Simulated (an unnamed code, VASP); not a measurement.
# Cross-check of BeTe between VASP and the unnamed code, part 2 of 2

Aim: how closely do two programs agree when they are given the same cell, functional and k mesh?

VASP 6.6.1 and the unnamed code.

So far: The starting structure; the unnamed code: band structure, HSE06.

The database entry behind the starting cell differs from later determinations by our own check (an axis about 1.5 % short against later determinations), so it need not match the best structure at ambient conditions.

**3. VASP: band structure, HSE06**

Level of this step: HSE06; plane waves and PAW (Te, Be) (VASP).

The same cell, functional, mesh and smearing now go to VASP, with its own data sets and cutoff.

Lines of VASP's logs that name or quote its potential files are left out.

INCAR

```
SYSTEM = BeTe
PREC = Accurate
ENCUT = 350
EDIFF = 1E-06
NELM = 100
ISMEAR = 0
SIGMA = 0.03
LREAL = .FALSE.
ALGO = Normal
LHFCALC = .TRUE.
AEXX = 0.25
GGA = PE
HFSCREEN = 0.2
LASPH = .TRUE.
NBANDS = 10
PRECFOCK = Fast
LORBIT = 11
LWAVE = .FALSE.
LCHARG = .FALSE.
KPAR = 4
```

POSCAR

```
BeTe
1.0
    0.0000000000      2.7700000000      2.7700000000
    2.7700000000      0.0000000000      2.7700000000
    2.7700000000      2.7700000000      0.0000000000
Te Be
1 1
Direct
    0.7500000000      0.7500000000      0.7500000000
    0.0000000000      0.0000000000      0.0000000000
```

KPOINTS

```
Automatic mesh
0
Gamma
5 5 5
0 0 0
```

KPOINTS_OPT

```
Line mode
10
Line-mode
Reciprocal
  0.00000000   0.00000000   0.00000000 GAMMA
  0.50000000   0.00000000   0.50000000 X

  0.50000000   0.00000000   0.50000000 X
  0.50000000   0.25000000   0.75000000 W

  0.50000000   0.25000000   0.75000000 W
  0.37500000   0.37500000   0.75000000 K

  0.37500000   0.37500000   0.75000000 K
  0.00000000   0.00000000   0.00000000 GAMMA

  0.00000000   0.00000000   0.00000000 GAMMA
  0.50000000   0.50000000   0.50000000 L

  0.50000000   0.50000000   0.50000000 L
  0.62500000   0.25000000   0.62500000 U

  0.62500000   0.25000000   0.62500000 U
  0.50000000   0.25000000   0.75000000 W

  0.50000000   0.25000000   0.75000000 W
  0.50000000   0.50000000   0.50000000 L

  0.50000000   0.50000000   0.50000000 L
  0.37500000   0.37500000   0.75000000 K

  0.62500000   0.25000000   0.62500000 U
  0.50000000   0.00000000   0.50000000 X
```

PAW data sets: Te and Be (PBE family, release 64).

The run is started by

```sh
> mpirun -np 4 vasp_std
```

Numbers of over 12 decimals in the logs are rounded to 6 here.

What it wrote:

```text
[banner, memory and clock lines left out]
running    4 mpi-ranks, on    1 nodes
 distrk:  each k-point on    1 cores,    4 groups
 distr:  one band on    1 cores,    1 groups

 POSCAR found type information on POSCAR TeBe
 POSCAR found :  2 types and       2 ions
 LDA part: xc-table for (Slater+PW92), standard interpolation
 found WAVECAR, reading the header
 POSCAR, INCAR and KPOINTS ok, starting setup
 FFT: planning ... GRIDC
 FFT: planning ... GRID_SOFT
 FFT: planning ... GRID
 reading WAVECAR
 the WAVECAR file was read successfully
 initial charge from wavefunction
 entering main loop
       N       E                     dE             d eps       ncg     rms          rms(c)
DAV:   1    -0.873178929580E+01   -0.87318E+01   -0.13005E+00   210   0.775E+00    0.110E+01
DAV:   2    -0.873743049392E+01   -0.56412E-02   -0.14710E-02   224   0.989E-01    0.708E+00
DAV:   3    -0.873694796570E+01    0.48253E-03   -0.49342E-04   252   0.148E-01    0.428E+00
DAV:   4    -0.873677468405E+01    0.17328E-03   -0.92391E-05   224   0.604E-02    0.254E+00
DAV:   5    -0.873672584634E+01    0.48838E-04   -0.28997E-05   258   0.338E-02    0.150E+00
DAV:   6    -0.873671523885E+01    0.10607E-04   -0.94378E-06   258   0.196E-02    0.891E-01
DAV:   7    -0.873671497391E+01    0.26494E-06   -0.33927E-06   248   0.119E-02
   1 F= -.87367150E+01 E0= -.87367150E+01  d E =-.756129E-19
 Start KPOINTS_OPT (optional k-point list driver)
k-point batch [1-10\100]
       N       E                     dE             ncg
DAV:   1     0.275182976283E+03   -0.10784E+04      200
DAV:   2     0.430535118337E+02   -0.23213E+03      278
DAV:   3     0.265629318738E+02   -0.16491E+02      282
DAV:   4     0.264019756896E+02   -0.16096E+00      272
DAV:   5     0.264003644885E+02   -0.16112E-02      274
DAV:   6     0.264003391374E+02   -0.25351E-04      274
DAV:   7     0.264003381948E+02   -0.94269E-06      262
[...]
k-point batch [91-100\100]
       N       E                     dE             ncg
DAV:   1     0.152110891042E+03   -0.23561E+04      200
DAV:   2    -0.538501876490E+02   -0.20596E+03      268
DAV:   3    -0.650438244671E+02   -0.11194E+02      304
DAV:   4    -0.651883172794E+02   -0.14449E+00      290
DAV:   5    -0.651892823182E+02   -0.96504E-03      312
DAV:   6    -0.651892851799E+02   -0.28617E-05      310
DAV:   7    -0.651892852155E+02   -0.35577E-07      306
```

OUTCAR, selected parts (step 3):

```text
ion  position               nearest neighbor table
   1  0.750  0.750  0.750-   2 2.40   2 2.40   2 2.40   2 2.40
   2  0.000  0.000  0.000-   1 2.40   1 2.40   1 2.40   1 2.40

  LATTYP: Found a face centered cubic cell.
 ALAT       =     5.5400000000

 Subroutine GETGRP returns: Found 24 space group operations
 (whereof 24 operations were pure point group operations)

The static configuration has the point symmetry T_d .

 Found     10 irreducible k-points:

   k-points           NKPTS =     10   k-points in BZ     NKDIM =    125   number of bands    NBANDS=     10

   dimension x,y,z NGX =    24 NGY =   24 NGZ =   24
   dimension x,y,z NGXF=    48 NGYF=   48 NGZF=   48

   ENCUT  =  350.0 eV  25.72 Ry    5.07 a.u.   5.98  5.98  5.98*2*pi/ulx,y,z

   NELECT =       8.0000    total number of electrons

 k-points in reciprocal lattice and weights: Automatic mesh
   0.00000000  0.00000000  0.00000000       0.008
   0.20000000  0.00000000  0.00000000       0.064
   0.40000000  0.00000000  0.00000000       0.064
   0.20000000  0.20000000  0.00000000       0.048
   0.40000000  0.20000000  0.00000000       0.192
  -0.40000000  0.20000000  0.00000000       0.192
  -0.20000000  0.20000000  0.00000000       0.096
   0.40000000  0.40000000  0.00000000       0.048
  -0.40000000  0.40000000  0.00000000       0.096
  -0.40000000  0.40000000  0.20000000       0.192

  exchange ACFDT corr.  =         0.00000000  see jH, gK, PRB 81, 115126

 average (electrostatic) potential at core
       1 -84.4806       2 -32.3764

 E-fermi :   5.3603

 k-point     1 :       0.0000    0.0000    0.0000
  band No.  band energies     occupation
      1      -8.6385      2.00000
      2       5.1798      2.00000
      3       5.1798      2.00000
      4       5.1798      2.00000
      5       9.6237      0.00000
      6       9.6237      0.00000
      7       9.6237      0.00000
      8      10.1698      0.00000
      9      14.6581      0.00000
    ...

 k-point     2 :       0.2000    0.0000    0.0000
  band No.  band energies     occupation
      1      -8.1985      2.00000
      2       2.2977      2.00000
      3       4.6054      2.00000
      4       4.6054      2.00000
      5       9.5016      0.00000
      6      10.4074      0.00000
      7      10.4074      0.00000
      8      12.8006      0.00000
      9      15.2200      0.00000
    ...

 k-point     3 :       0.4000    0.0000    0.0000
  band No.  band energies     occupation
      1      -7.2152      2.00000
      2      -0.7757      2.00000
      3       3.9544      2.00000
      4       3.9544      2.00000
      5       9.2109      0.00000
      6      10.6867      0.00000
      7      10.6867      0.00000
      8      14.0987      0.00000
      9      16.6999      0.00000
    ...

  energy-cutoff  :      350.00
  volume of cell :       42.51
      direct lattice vectors                 reciprocal lattice vectors
     0.000000000  2.770000000  2.770000000    -0.180505415  0.180505415  0.180505415
     2.770000000  0.000000000  2.770000000     0.180505415 -0.180505415  0.180505415
     2.770000000  2.770000000  0.000000000     0.180505415  0.180505415 -0.180505415

 POSITION                                       TOTAL-FORCE (eV/Angst)
 -----------------------------------------------------------------------------------
      4.15500      4.15500      4.15500        -0.000000     -0.000000     -0.000000
      0.00000      0.00000      0.00000         0.000000      0.000000      0.000000
 -----------------------------------------------------------------------------------
    total drift:                               -0.000003     -0.000007     -0.000002

  FREE ENERGIE OF THE ION-ELECTRON SYSTEM (eV)
  ---------------------------------------------------
  free  energy   TOTEN  =        -8.7367149739 eV

  energy  without entropy=       -8.7367149739  energy(sigma->0) =       -8.73671497

 total charge
# of ion       s       p       d       tot
------------------------------------------
    1        1.295   2.340   0.037   3.673
    2        0.378   0.607   0.000   0.985
--------------------------------------------------
tot          1.673   2.947   0.037   4.658

[... 3 further parts left out ...]
```

**4. Side by side**

Known differences besides the PAW data sets themselves: exact exchange at q = 0 is treated differently, which shows on coarse meshes; VASP keeps PBE cores, the unnamed code makes them for the functional; the data sets hold 18 valence electrons in the unnamed code (default PAW (the set named soft_2) files) and 8 in VASP; the cutoff is 420 eV in the unnamed code and 350 eV in VASP; VASP takes a coarser grid for exact exchange (PRECFOCK = Fast). Total energies have different zeros and are not compared.

The two programs side by side:

| quantity | unnamed code | VASP | difference |
| --- | --- | --- | --- |
| gap over the path points (eV) | 2.551 | 2.525 | +0.026 |

Levels at points of the path, from each program's valence-band top (eV; 3 filled, then empty):

| k (reciprocal lattice) | unnamed code | VASP |
| --- | --- | --- |
| 0.000 0.000 0.000 | 0.00 0.00 0.00 4.45 4.45 4.45 | 0.00 0.00 0.00 4.44 4.44 4.44 |
| 0.500 0.000 0.500 | -5.95 -3.08 -3.08 2.55 3.32 11.47 | -5.96 -3.09 -3.09 2.52 3.32 11.44 |
| 0.500 0.222 0.722 | -5.35 -4.25 -3.71 5.70 6.16 7.23 | -5.36 -4.26 -3.71 5.68 6.14 7.17 |
| 0.403 0.347 0.750 | -5.51 -4.50 -2.73 3.59 6.26 8.93 | -5.52 -4.50 -2.73 3.57 6.24 8.90 |
| 0.125 0.125 0.250 | -2.56 -1.47 -0.31 4.96 4.97 5.42 | -2.58 -1.47 -0.31 4.88 4.97 5.42 |
| 0.278 0.278 0.278 | -4.27 -0.88 -0.88 4.26 5.49 5.49 | -4.28 -0.88 -0.88 4.18 5.48 5.48 |
| 0.556 0.389 0.556 | -6.16 -2.80 -1.78 4.33 6.19 6.58 | -6.16 -2.81 -1.78 4.29 6.14 6.57 |
| 0.583 0.250 0.667 | -5.49 -4.47 -2.88 3.84 6.28 8.62 | -5.50 -4.48 -2.88 3.82 6.26 8.58 |
| 0.500 0.306 0.694 | -5.43 -4.31 -3.19 5.57 6.03 7.58 | -5.44 -4.32 -3.19 5.56 5.99 7.54 |
| 0.486 0.486 0.528 | -6.44 -1.44 -1.35 4.18 5.43 5.55 | -6.45 -1.45 -1.35 4.10 5.43 5.54 |

Among the levels compared (up to four filled and three empty ones at each point), filled levels agree within 19 meV and empty ones within 81 meV.

**5. What came out**

```yaml
difference_in_gap_over_the_path_points_band_structure_hse06: 0.026 eV
```

What this shows: The difference in gap over the path points is 0.026 eV (band structure, HSE06), within the 0.08 eV picked in this series as the mark of a large difference. How closely two codes agree says nothing of how well the functional describes the real material.

[Lines on the potential files, build, host, timing and source positions are cut from VASP's logs without a mark.]

[Logs are printed without paths, hosts, clocks, repeated set-up lines and the standing remarks that a program may print on its own settings, such as how far it seeks lower states.]

[Hosts, paths, dates, database ids (printed as entryN), source tags and the programs' standing remarks are cut or masked in the printed files.]
